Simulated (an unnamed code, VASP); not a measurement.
# SnS2 (Berndtite-2T) in two plane-wave programs, part 2 of 3

Wanted: the spread between two codes on one cell, functional and k mesh. The cell is taken from a series of runs on this material, whose earlier steps may have relaxed, scaled, displaced or heated it; both programs get it as it stands.

VASP 6.6.1 and the unnamed code.

So far: The starting structure; VASP: zone-centre phonons, LDA.

### Step 2. VASP: zone-centre phonons, LDA (continued)

Level of this step: LDA; plane waves and PAW (Sn_d, S) (VASP).

OUTCAR, selected parts (step 2):

```text
ion  position               nearest neighbor table
   1  0.000  0.000  0.000-   2 2.56   3 2.56   2 2.56   3 2.56   3 2.56   2 2.56
   2  0.333  0.667  0.257-   1 2.56   1 2.56   1 2.56
   3  0.667  0.333  0.743-   1 2.56   1 2.56   1 2.56

  LATTYP: Found a hexagonal cell.
 ALAT       =     3.6320769973
 C/A-ratio  =     1.5691681644

 Subroutine GETGRP returns: Found 12 space group operations
 (whereof 12 operations were pure point group operations)

The static configuration has the point symmetry D_3d.

 Found     43 irreducible k-points:

   k-points           NKPTS =     43   k-points in BZ     NKDIM =     43   number of bands    NBANDS=     19

   dimension x,y,z NGX =    28 NGY =   28 NGZ =   42
   dimension x,y,z NGXF=    56 NGYF=   56 NGZF=   84

   ENCUT  =  500.0 eV  36.75 Ry    6.06 a.u.   6.62  6.62 10.39*2*pi/ulx,y,z

   NELECT =      26.0000    total number of electrons

 k-points in reciprocal lattice and weights: Automatic mesh
   0.00000000  0.00000000  0.00000000       0.003
   0.11111111 -0.00000000  0.00000000       0.019
   0.22222222 -0.00000000  0.00000000       0.019
   0.33333333 -0.00000000  0.00000000       0.019
   0.44444444 -0.00000000  0.00000000       0.019
   0.11111111  0.11111111  0.00000000       0.019
   0.22222222  0.11111111  0.00000000       0.037
   0.33333333  0.11111111  0.00000000       0.037
   0.44444444  0.11111111  0.00000000       0.019
[...]
0.33333333  0.22222222  0.50000000       0.037
   0.33333333  0.33333333  0.50000000       0.006

 average (electrostatic) potential at core
       1-101.1339       2 -85.9121       3 -85.9121

  Total       -0.0251711     -0.0251711     -0.0270318     -0.0000000      0.0000000      0.0000000
  in kB       -0.6193659     -0.6193659     -0.6651500     -0.0000000      0.0000000      0.0000000
  external PRESSURE =      -0.6346273 kB  Pullay stress =       0.0000000 kB

  energy-cutoff  :      500.00
  volume of cell :       65.11
      direct lattice vectors                 reciprocal lattice vectors
     3.632076997  0.000000000  0.000000000     0.275324560  0.158958709  0.000000000
    -1.816038499  3.145470948  0.000000000     0.000000000  0.317917417  0.000000000
     0.000000000  0.000000000  5.699339595     0.000000000  0.000000000  0.175458925

 POSITION                                       TOTAL-FORCE (eV/Angst)
 -----------------------------------------------------------------------------------
      0.00000      0.00000      0.00000         0.000000      0.000000      0.000000
     -0.00000      2.09698      1.46726        -0.000000      0.000000     -0.002958
      1.81604      1.04849      4.23208         0.000000     -0.000000      0.002958
 -----------------------------------------------------------------------------------
    total drift:                               -0.000000      0.000000     -0.000000

 MACROSCOPIC STATIC DIELECTRIC TENSOR (including local field effects in DFT)
 ------------------------------------------------------
           9.397337     0.000000    -0.000000
           0.000000     9.397337     0.000000
           0.000000     0.000000     7.830866
 ------------------------------------------------------

 PIEZOELECTRIC TENSOR (including local field effects)  for field in x, y, z        (C/m^2)
          XX          YY          ZZ          XY          YZ          ZX
  --------------------------------------------------------------------------------
  x     0.00000     0.00000     0.00000     0.00000     0.00000     0.00000
  y     0.00000     0.00000     0.00000     0.00000     0.00000     0.00000
  z     0.00000     0.00000     0.00000     0.00000     0.00000     0.00000

 BORN EFFECTIVE CHARGES (including local field effects) (in |e|, cummulative output)
 ---------------------------------------------------------------------------------
 ion    1
    1     4.92950     0.00000     0.00000
    2     0.00000     4.92950    -0.00000
    3    -0.00000     0.00000     2.10203
 ion    2
    1    -2.46475    -0.00000     0.00000
    2    -0.00000    -2.46475     0.00000
    3     0.00000    -0.00000    -1.05101
 ion    3
    1    -2.46475    -0.00000     0.00000
    2    -0.00000    -2.46475     0.00000
    3     0.00000    -0.00000    -1.05101

 Eigenvectors and eigenvalues of the dynamical matrix
 ----------------------------------------------------

   1 f  =   10.115205 THz    63.555704 2PiTHz  337.406904 cm-1    41.833106 meV
             X         Y         Z           dx          dy          dz
      0.000000  0.000000  0.000000    -0.000000    0.000000   -0.592620
     -0.000000  2.096981  1.467255    -0.000000    0.000000    0.569562
      1.816038  1.048490  4.232084     0.000000   -0.000000    0.569562

   2 f  =    9.228349 THz    57.983427 2PiTHz  307.824589 cm-1    38.165368 meV
             X         Y         Z           dx          dy          dz
      0.000000  0.000000  0.000000    -0.000000   -0.000000    0.000000
     -0.000000  2.096981  1.467255    -0.000000    0.000000    0.707107
      1.816038  1.048490  4.232084     0.000000    0.000000   -0.707107

   3 f  =    6.364086 THz    39.986729 2PiTHz  212.283045 cm-1    26.319731 meV
             X         Y         Z           dx          dy          dz
      0.000000  0.000000  0.000000    -0.000000   -0.000000    0.000000
     -0.000000  2.096981  1.467255    -0.667614   -0.233006   -0.000000
      1.816038  1.048490  4.232084     0.667614    0.233006    0.000000

   4 f  =    6.364086 THz    39.986729 2PiTHz  212.283045 cm-1    26.319731 meV
             X         Y         Z           dx          dy          dz
      0.000000  0.000000  0.000000    -0.000000    0.000000   -0.000000
     -0.000000  2.096981  1.467255     0.233006   -0.667614    0.000000
      1.816038  1.048490  4.232084    -0.233006    0.667614    0.000000

   5 f  =    6.175035 THz    38.798891 2PiTHz  205.977008 cm-1    25.537883 meV
             X         Y         Z           dx          dy          dz
      0.000000  0.000000  0.000000    -0.560500   -0.195622    0.000000
     -0.000000  2.096981  1.467255     0.537241    0.187505   -0.000000
      1.816038  1.048490  4.232084     0.537241    0.187505    0.000000

   6 f  =    6.175035 THz    38.798891 2PiTHz  205.977008 cm-1    25.537883 meV
             X         Y         Z           dx          dy          dz
      0.000000  0.000000  0.000000     0.195622   -0.560500   -0.000000
     -0.000000  2.096981  1.467255    -0.187505    0.537241    0.000000
      1.816038  1.048490  4.232084    -0.187505    0.537241    0.000000

   7 f/i=    0.004739 THz     0.029779 2PiTHz    0.158090 cm-1     0.019601 meV
             X         Y         Z           dx          dy          dz
      0.000000  0.000000  0.000000     0.000000    0.000000    0.805482
     -0.000000  2.096981  1.467255     0.000000    0.000000    0.419045
      1.816038  1.048490  4.232084     0.000000    0.000000    0.419045

   8 f/i=    0.010846 THz     0.068145 2PiTHz    0.361770 cm-1     0.044854 meV
             X         Y         Z           dx          dy          dz
      0.000000  0.000000  0.000000    -0.583862   -0.553784    0.000000
     -0.000000  2.096981  1.467255    -0.304569   -0.288880    0.000000
      1.816038  1.048490  4.232084    -0.304569   -0.288880    0.000000

   9 f/i=    0.010846 THz     0.068145 2PiTHz    0.361770 cm-1     0.044854 meV
             X         Y         Z           dx          dy          dz
      0.000000  0.000000  0.000000    -0.553784    0.583862   -0.000000
     -0.000000  2.096981  1.467255    -0.288880    0.304569   -0.000000
      1.816038  1.048490  4.232084    -0.288880    0.304569   -0.000000

 MACROSCOPIC STATIC DIELECTRIC TENSOR IONIC CONTRIBUTION
 ------------------------------------------------------
          10.371284     0.000000    -0.000000
           0.000000    10.371284     0.000000
          -0.000000     0.000000     0.704002
 ------------------------------------------------------

 ELASTIC MODULI CONTR FROM IONIC RELAXATION (kBar)
 Direction    XX          YY          ZZ          XY          YZ          ZX
 --------------------------------------------------------------------------------
 XX        -195.6091   -185.2487   -436.5274     -0.0000     36.6923      0.0000
 YY        -185.2487   -195.6091   -436.5274     -0.0000    -36.6923     -0.0000
 ZZ        -436.5274   -436.5274  -1000.6681     -0.0000     -0.0000     -0.0000
 XY          -0.0000     -0.0000     -0.0000     -5.1802     -0.0000     45.8598
 YZ          36.6923    -36.6923     -0.0000     -0.0000   -259.8984     -0.0000
 ZX           0.0000     -0.0000     -0.0000     45.8598     -0.0000   -405.9937
 --------------------------------------------------------------------------------

 PIEZOELECTRIC TENSOR IONIC CONTR  for field in x, y, z        (C/m^2)
          XX          YY          ZZ          XY          YZ          ZX
  --------------------------------------------------------------------------------
  x     0.00000     0.00000     0.00000     0.00000     0.00000    -0.00000
  y     0.00000    -0.00000    -0.00000    -0.00000    -0.00000     0.00000
  z     0.00000     0.00000     0.00000     0.00000    -0.00000    -0.00000
```

[end of part 2 of 3]

[Lines on the potential files, build, host, timing and source positions are cut from VASP's logs without a mark.]

[Logs are printed without paths, hosts, clocks, repeated set-up lines and the standing remarks that a program may print on its own settings, such as how far it seeks lower states.]

[Hosts, paths, dates, database ids (printed as entryN), source tags and the programs' standing remarks are cut or masked in the printed files.]

[VASP runs that did not converge can be left out without a line of their own.]
